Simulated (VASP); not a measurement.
A run of VASP 6.6.1:

INCAR

```
SYSTEM = ZnSe
PREC = Accurate
ENCUT = 320
ISMEAR = 0
SIGMA = 0.02
EDIFF = 1E-7
LASPH = .TRUE.
KPAR = 4
LWAVE = .TRUE.
LCHARG = .FALSE.
LOPTICS = .TRUE.
ALGO = Normal
NBANDS = 50
NEDOS = 2000
CSHIFT = 0.1
GGA = PE
LSORBIT = .TRUE.
MAGMOM = 6*0
GGA_COMPAT = .FALSE.
```

The input KPOINTS:

```
k-points
0
Gamma
  8 8 8
```

POSCAR

```
ZnSe
1.0
    0.0000000000      2.8338000000      2.8338000000
    2.8338000000      0.0000000000      2.8338000000
    2.8338000000      2.8338000000      0.0000000000
Se Zn
1 1
Direct
    0.7500000000      0.7500000000      0.7500000000
    0.0000000000      0.0000000000      0.0000000000
```

Potentials or basis: VASP PAW PBE potentials, release 64 (Se, Zn).

The run is started by

```bash
$ cat potpaw_PBE.64/Se/POTCAR potpaw_PBE.64/Zn/POTCAR > POTCAR
$ mpirun -np 4 vasp_ncl > vasp.out
```

Hardware: 4 MPI ranks on AMD EPYC 9R45 96-Core Processor (Zen 5) (shared host).

Task: How long does it take, and how much memory?

Result: It took 22 s on 4 MPI ranks on AMD EPYC 9R45 96-Core Processor (Zen 5) (shared host), peak memory 0.28 GiB a rank. Counts: scf iterations 15, k points 43.
